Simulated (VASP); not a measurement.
Y4Si8Os7 (a cell with a defect), 19 atoms in the cell. The cell holds a defect, 19 atoms: a = 8.362 Å, b = 8.362 Å, c = 5.722 Å, α = 68.57°, β = 68.57°, γ = 90.00°. 

| Quantity | Value |
| --- | --- |
| Program | VASP 6.6.1 |
| Task | single point |
| Functional | PBE |
| Potentials or basis | VASP PAW PBE potentials, release 64 (Y_sv, Os, Si) |
| Cutoff | 520 eV |
| k mesh | 2 × 2 × 3 |
| Occupations | fermi-dirac, width 0.05 eV |
| Spin | no spin polarisation |
| Dipole correction | no |
| Further INCAR settings | LREAL = Auto; ALGO = Fast; EDIFF = 1e-06; NBANDS = 81 |

Potentials or basis: VASP PAW PBE potentials, release 64 (Y_sv, Os, Si).

The run is started by

```sh
$ cat potpaw_PBE.64/Y_sv/POTCAR potpaw_PBE.64/Os/POTCAR potpaw_PBE.64/Si/POTCAR > POTCAR
$ mpirun -np 1 vasp_std > vasp.out
```

Hardware: 1 thread of Intel(R) Xeon(R) Platinum 8488C (Sapphire Rapids), with other jobs on the host.

**Question.** Estimate the wall time of this run.

**Answer.** Run time: 13 min on 1 thread of Intel(R) Xeon(R) Platinum 8488C (Sapphire Rapids), with other jobs on the host, peak memory 0.54 GiB. Counts: scf iterations 23, k points 8.
